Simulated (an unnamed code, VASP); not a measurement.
# LaBiS2O in two plane-wave programs

Wanted: the spread between two codes on one cell, functional and k mesh. The cell is taken from a series of VASP runs on this material, whose earlier steps may have relaxed, scaled or displaced it; both programs get it as it stands. Other levels of theory on this material are compared in a session of their own.

Main program and level: unnamed code; plane waves, with VASP 6.6.1 beside it; band structure at LDA.

### Step 1. Starting point

Symmetry: P4/nmm, No. 129, tetragonal system. The conventional cell has a = 4.065 Å, b = 4.065 Å, c = 13.861 Å, α = 90.00°, β = 90.00°, γ = 90.00°. Nearest to Bi lie 5 S at 2.50 to 2.89 Å. Nearest to La lie 4 O at 2.37 Å and 4 S at 3.20 Å. S has 1 Bi at 2.50 Å and 4 La at 3.20 Å nearest. Nearest to S lie 4 Bi at 2.89 Å. Nearest to O lie 4 La at 2.37 Å. Farther neighbours and most contacts between anions are not listed.

Structure file:

```cif
data_structure
_symmetry_space_group_name_H-M 'P4/nmm:1'
_symmetry_Int_Tables_number 129
_cell_length_a 4.0646
_cell_length_b 4.0646
_cell_length_c 13.8614
_cell_angle_alpha 90.000
_cell_angle_beta 90.000
_cell_angle_gamma 90.000
_cell_volume 229.00
loop_
_atom_site_label
_atom_site_type_symbol
_atom_site_symmetry_multiplicity
_atom_site_Wyckoff_symbol
_atom_site_fract_x
_atom_site_fract_y
_atom_site_fract_z
_atom_site_occupancy
Bi1 Bi 2 c 0.50000 0.00000 0.13143 1
La1 La 2 c 0.00000 0.50000 0.41264 1
S1 S 2 c 0.50000 0.00000 0.31156 1
S2 S 2 c 0.00000 0.50000 0.10969 1
O1 O 2 b 0.50000 0.50000 0.50000 1
```

### Step 2. VASP: band structure, LDA

Levels along a path test the potential and the projectors away from the mesh points.

Lines of VASP's logs that name or quote its potential files are left out.

File INCAR:

```
SYSTEM = LaBiS2O
PREC = Accurate
ENCUT = 460
EDIFF = 1E-06
NELM = 100
ISMEAR = 0
SIGMA = 0.03
LREAL = .FALSE.
ALGO = Normal
GGA = CA
NBANDS = 68
LASPH = .TRUE.
LORBIT = 11
LWAVE = .FALSE.
LCHARG = .FALSE.
KPAR = 8
NCORE = 2
```

File POSCAR:

```
LaBiS2O
1.0
    4.0646000000      0.0000000000      0.0000000000
    0.0000000000      4.0646000000      0.0000000000
    0.0000000000      0.0000000000     13.8614000000
Bi La S O
2 2 4 2
Direct
    0.5000000000      0.0000000000      0.1314327886
    0.0000000000      0.5000000000      0.8685672114
    0.0000000000      0.5000000000      0.4126418739
    0.5000000000      0.0000000000      0.5873581261
    0.5000000000      0.0000000000      0.3115565074
    0.0000000000      0.5000000000      0.6884434926
    0.0000000000      0.5000000000      0.1096935560
    0.5000000000      0.0000000000      0.8903064440
    0.5000000000      0.5000000000      0.5000000000
    0.0000000000      0.0000000000      0.5000000000
```

File KPOINTS:

```
Automatic mesh
0
Gamma
6 6 2
0 0 0
```

File KPOINTS_OPT:

```
Line mode
8
Line-mode
Reciprocal
  0.00000000   0.00000000   0.00000000 GAMMA
  0.00000000   0.50000000   0.00000000 X

  0.00000000   0.50000000   0.00000000 X
  0.50000000   0.50000000   0.00000000 M

  0.50000000   0.50000000   0.00000000 M
  0.00000000   0.00000000   0.00000000 GAMMA

  0.00000000   0.00000000   0.00000000 GAMMA
  0.00000000   0.00000000   0.50000000 Z

  0.00000000   0.00000000   0.50000000 Z
  0.00000000   0.50000000   0.50000000 R

  0.00000000   0.50000000   0.50000000 R
  0.50000000   0.50000000   0.50000000 A

  0.50000000   0.50000000   0.50000000 A
  0.00000000   0.00000000   0.50000000 Z

  0.00000000   0.50000000   0.00000000 X
  0.00000000   0.50000000   0.50000000 R

  0.50000000   0.50000000   0.00000000 M
  0.50000000   0.50000000   0.50000000 A
```

The projector-augmented-wave data sets are Bi_d, La, S and O (LDA family, release 64).

Launch:

```
$ mpirun -np 16 vasp_std
```

Numbers of over 12 decimals in the logs are rounded to 6 here.

The program printed:

```text
[banner, memory and clock lines left out]
running   16 mpi-ranks, on    1 nodes
 distrk:  each k-point on    2 cores,    8 groups
 distr:  one band on    2 cores,    1 groups

 POSCAR found type information on POSCAR BiLaS O
 POSCAR found :  4 types and      10 ions
 LDA part: xc-table for (Slater(with rela. corr.)+CA(PZ))
 , standard interpolation
 POSCAR, INCAR and KPOINTS ok, starting setup
 FFT: planning ... GRIDC
 FFT: planning ... GRID_SOFT
 FFT: planning ... GRID
 WAVECAR not read
 entering main loop
       N       E                     dE             d eps       ncg     rms          rms(c)
DAV:   1     0.102608346260E+04    0.10261E+04   -0.32885E+04  2952   0.159E+03
DAV:   2     0.184093056206E+03   -0.84199E+03   -0.74024E+03  2824   0.400E+02
DAV:   3    -0.461827468617E+02   -0.23028E+03   -0.21043E+03  3176   0.202E+02
DAV:   4    -0.753369824735E+02   -0.29154E+02   -0.27900E+02  3892   0.702E+01
DAV:   5    -0.771286028508E+02   -0.17916E+01   -0.17768E+01  4872   0.194E+01    0.158E+01
DAV:   6    -0.686834505589E+02    0.84452E+01   -0.31926E+01  4336   0.228E+01    0.827E+00
DAV:   7    -0.685962025326E+02    0.87248E-01   -0.60892E+00  4752   0.106E+01    0.560E+00
DAV:   8    -0.684501606655E+02    0.14604E+00   -0.17493E+00  4520   0.527E+00    0.202E+00
DAV:   9    -0.683871847900E+02    0.62976E-01   -0.84177E-01  4452   0.391E+00    0.111E+00
DAV:  10    -0.683881207025E+02   -0.93591E-03   -0.12807E-01  4044   0.139E+00    0.916E-01
DAV:  11    -0.683831702308E+02    0.49505E-02   -0.40712E-02  4568   0.671E-01    0.445E-01
DAV:  12    -0.683838452890E+02   -0.67506E-03   -0.12689E-02  4392   0.467E-01    0.280E-01
DAV:  13    -0.683834941196E+02    0.35117E-03   -0.13874E-03  4296   0.159E-01    0.221E-01
DAV:  14    -0.683831723672E+02    0.32175E-03   -0.95844E-04  4176   0.103E-01    0.126E-01
DAV:  15    -0.683831233738E+02    0.48993E-04   -0.79781E-05  4368   0.411E-02    0.944E-02
DAV:  16    -0.683830302858E+02    0.93088E-04   -0.73831E-04  3856   0.886E-02    0.193E-02
DAV:  17    -0.683830296345E+02    0.65129E-06   -0.64140E-05  4208   0.421E-02    0.122E-02
DAV:  18    -0.683830303084E+02   -0.67387E-06   -0.11982E-05  3912   0.116E-02    0.870E-03
DAV:  19    -0.683830305176E+02   -0.20921E-06   -0.92713E-06  2944   0.112E-02
   1 F= -.68383031E+02 E0= -.68383031E+02  d E =-.470548E-26
 Start KPOINTS_OPT (optional k-point list driver)
k-point batch [1-20\72]
       N       E                     dE             ncg
DAV:   1     0.103822975900E+05   -0.26779E+05     2936
DAV:   2    -0.635807442710E+04   -0.16740E+05     2816
DAV:   3    -0.106890406222E+05   -0.43310E+04     3332
DAV:   4    -0.111993102428E+05   -0.51027E+03     4152
DAV:   5    -0.112306619365E+05   -0.31352E+02     5096
DAV:   6    -0.112323398387E+05   -0.16779E+01     4928
DAV:   7    -0.112324527937E+05   -0.11296E+00     5104
DAV:   8    -0.112324602838E+05   -0.74901E-02     4848
DAV:   9    -0.112324607370E+05   -0.45318E-03     5032
DAV:  10    -0.112324607656E+05   -0.28659E-04     4440
DAV:  11    -0.112324607669E+05   -0.12709E-05     2944
DAV:  12    -0.112324607671E+05   -0.22031E-06     2464
[...]
k-point batch [61-72\72]
       N       E                     dE             ncg
DAV:   1     0.164290367210E+05   -0.24962E+05     1764
DAV:   2     0.642959553684E+04   -0.99994E+04     1720
DAV:   3     0.393454382312E+04   -0.24951E+04     1988
DAV:   4     0.363397697268E+04   -0.30057E+03     2476
DAV:   5     0.361518281602E+04   -0.18794E+02     2936
DAV:   6     0.361396475441E+04   -0.12181E+01     3040
DAV:   7     0.361389334365E+04   -0.71411E-01     2976
DAV:   8     0.361388908733E+04   -0.42563E-02     2984
DAV:   9     0.361388887133E+04   -0.21599E-03     2976
DAV:  10     0.361388885988E+04   -0.11455E-04     2472
DAV:  11     0.361388885941E+04   -0.46774E-06     1736
```

From OUTCAR (step 2):

```text
ion  position               nearest neighbor table
   1  0.500  0.000  0.131-   5 2.50   7 2.89   7 2.89   7 2.89   7 2.89   8 3.34
   2  0.000  0.500  0.869-   6 2.50   8 2.89   8 2.89   8 2.89   8 2.89   7 3.34
   3  0.000  0.500  0.413-   9 2.37  10 2.37  10 2.37   9 2.37   5 3.20   5 3.20   5 3.20   5 3.20

  LATTYP: Found a simple tetragonal cell.
 ALAT       =     4.0646000000
 C/A-ratio  =     3.4102740737

 Subroutine GETGRP returns: Found 16 space group operations
 (whereof  8 operations were pure point group operations)

The static configuration has the point symmetry D_2d.
 The point group associated with its full space group is D_4h.

 Found     20 irreducible k-points:

   k-points           NKPTS =     20   k-points in BZ     NKDIM =     20   number of bands    NBANDS=     68

   dimension x,y,z NGX =    28 NGY =   28 NGZ =   98
   dimension x,y,z NGXF=    56 NGYF=   56 NGZF=  196

   ENCUT  =  460.0 eV  33.81 Ry    5.81 a.u.   7.11  7.11 24.24*2*pi/ulx,y,z

   NELECT =      88.0000    total number of electrons

 k-points in reciprocal lattice and weights: Automatic mesh
   0.00000000  0.00000000  0.00000000       0.014
   0.16666667  0.00000000  0.00000000       0.056
   0.33333333  0.00000000  0.00000000       0.056
   0.50000000  0.00000000  0.00000000       0.028
   0.16666667  0.16666667  0.00000000       0.056
   0.33333333  0.16666667  0.00000000       0.111
   0.50000000  0.16666667  0.00000000       0.056
   0.33333333  0.33333333  0.00000000       0.056
   0.50000000  0.33333333  0.00000000       0.056
[...]
0.50000000  0.33333333  0.50000000       0.056
   0.50000000  0.50000000  0.50000000       0.014

 average (electrostatic) potential at core
       1-105.7249       2-105.7249       3 -96.5181       4 -96.5181       5 -85.3050
       6 -85.3050       7 -86.0642       8 -86.0642       9 -69.4299      10 -69.4299

 E-fermi :   5.2435

 k-point     1 :       0.0000    0.0000    0.0000
  band No.  band energies     occupation
    ...
     40       4.3678      2.00000
     41       4.6064      2.00000
     42       4.6064      2.00000
     43       5.0004      2.00000
     44       5.0004      2.00000
     45       8.4038      0.00000
     46       8.7819      0.00000
     47       8.7993      0.00000
     48       8.8949      0.00000
     49       9.2014      0.00000
    ...

 k-point     2 :       0.1667    0.0000    0.0000
  band No.  band energies     occupation
    ...
     40       4.0435      2.00000
     41       4.4989      2.00000
     42       4.5378      2.00000
     43       4.8295      2.00000
     44       4.9076      2.00000
     45       8.1583      0.00000
     46       8.6297      0.00000
     47       8.6307      0.00000
     48       8.6613      0.00000
     49       8.7525      0.00000
    ...

 k-point     3 :       0.3333    0.0000    0.0000
  band No.  band energies     occupation
    ...
     40       4.0629      2.00000
     41       4.3302      2.00000
     42       4.5545      2.00000
     43       4.6148      2.00000
     44       4.7533      2.00000
     45       6.6513      0.00000
     46       7.1103      0.00000
     47       7.1143      0.00000
     48       7.3875      0.00000
     49       8.3347      0.00000
    ...

  Total       -6.6978450     -6.6978450     -3.4470867      0.0000000      0.0000000      0.0000000
  in kB      -46.8600721    -46.8600721    -24.1168216      0.0000000      0.0000000      0.0000000
  external PRESSURE =     -39.2789886 kB  Pullay stress =       0.0000000 kB

  energy-cutoff  :      460.00
  volume of cell :      229.00
      direct lattice vectors                 reciprocal lattice vectors
     4.064600000  0.000000000  0.000000000     0.246026669  0.000000000  0.000000000
     0.000000000  4.064600000  0.000000000     0.000000000  0.246026669  0.000000000
     0.000000000  0.000000000 13.861400000     0.000000000  0.000000000  0.072142785

 POSITION                                       TOTAL-FORCE (eV/Angst)
 -----------------------------------------------------------------------------------
      2.03230      0.00000      1.82184        -0.000000     -0.000000      0.012523
      0.00000      2.03230     12.03956         0.000000     -0.000000     -0.012523
      0.00000      2.03230      5.71979         0.000000     -0.000000     -0.019923
      2.03230      0.00000      8.14161         0.000000      0.000000      0.019923
      2.03230      0.00000      4.31861        -0.000000     -0.000000      0.015197
      0.00000      2.03230      9.54279         0.000000      0.000000     -0.015197
      0.00000      2.03230      1.52051         0.000000     -0.000000     -0.012855
      2.03230      0.00000     12.34089         0.000000      0.000000      0.012855
      2.03230      2.03230      6.93070         0.000000      0.000000      0.000000
      0.00000      0.00000      6.93070         0.000000     -0.000000      0.000000
 -----------------------------------------------------------------------------------
    total drift:                                0.000000     -0.000000      0.000000

  FREE ENERGIE OF THE ION-ELECTRON SYSTEM (eV)
  ---------------------------------------------------
  free  energy   TOTEN  =       -68.3830305176 eV

  energy  without entropy=      -68.3830305176  energy(sigma->0) =      -68.38303052

 total charge
# of ion       s       p       d       f       tot
--------------------------------------------------
    1        1.608   1.054   9.969   0.000  12.631
    2        1.608   1.054   9.969   0.000  12.631
    3        2.034   5.673   0.650   0.248   8.604
    4        2.034   5.673   0.650   0.248   8.604
    5        1.338   2.380   0.000   0.000   3.718
    6        1.338   2.380   0.000   0.000   3.718
    7        1.354   2.298   0.000   0.000   3.653
    8        1.354   2.298   0.000   0.000   3.653
    9        1.567   3.450   0.000   0.000   5.017
   10        1.567   3.450   0.000   0.000   5.017
--------------------------------------------------
tot         15.801  29.712  21.237   0.495  67.246

[... 3 further parts left out ...]
```

The run ends at a pressure of -3.93 GPa, with forces up to 0.020 eV/Å.

[end of part 1 of 2]

[Lines on the potential files, build, host, timing and source positions are cut from VASP's logs without a mark.]

[Logs are printed without paths, hosts, clocks, repeated set-up lines and the standing remarks that a program may print on its own settings, such as how far it seeks lower states.]

[Hosts, paths, dates, database ids (printed as entryN), source tags and the programs' standing remarks are cut or masked in the printed files.]
